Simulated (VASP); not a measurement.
A run of VASP 6.6.1 is set up as follows.

The input INCAR:

```
ALGO = Normal ; EDIFF = 1E-7
EDIFFG = -0.01 ; ENCUT = 600
GGA = PS ; IBRION = 2
ISIF = 2 ; ISMEAR = 1
LASPH = T ; LCHARG = F
LREAL = F ; LWAVE = F
NELM = 80 ; NSW = 40
PREC = Accurate ; SIGMA = 0.1
```

KPOINTS

```
k-points
0
Gamma
  12 12 12
```

The input POSCAR:

```
PIr2                                    
1.0
    0.0000000000      2.8065061152      2.8065061152
    2.8065061152      0.0000000000      2.8065061152
    2.8065061152      2.8065061152      0.0000000000
  P               Ir            
     1     2
Direct
     0.0000000000000000    0.0000000000000000    0.0000000000000000
     0.2500000000000000    0.2500000000000000    0.2500000000000000
     0.7500000000000000    0.7500000000000000    0.7500000000000000
```

Potentials or basis: VASP PAW PBE potentials, release 64 (P, Ir).

Launch:

```sh
$ cat potpaw_PBE.64/P/POTCAR potpaw_PBE.64/Ir/POTCAR > POTCAR
$ mpirun -np 1 vasp_std > vasp.out
```

**Question.** Estimate the band gap on the k mesh.

**Answer.** None (metal or under the smearing width).

Final structure:
```yaml
crystal:
  lattice:
    - [0.00000, 2.80651, 2.80651]
    - [2.80651, 0.00000, 2.80651]
    - [2.80651, 2.80651, 0.00000]
  atoms:
    - { symbol: P, position: [0.00000, 0.00000, 0.00000] }
    - { symbol: Ir, position: [0.25000, 0.25000, 0.25000] }
    - { symbol: Ir, position: [0.75000, 0.75000, 0.75000] }
```

Caveat: the relaxation stopped at its first step, so nothing moved. Spin-orbit coupling is left out, which matters for the levels of Ir.

Timing: the PBEsol relaxation behind this (3 atoms in its input) took 18 s (wall time) on one MPI rank of Intel Xeon 6975P-C (Granite Rapids). The host was shared, so the time is rough.
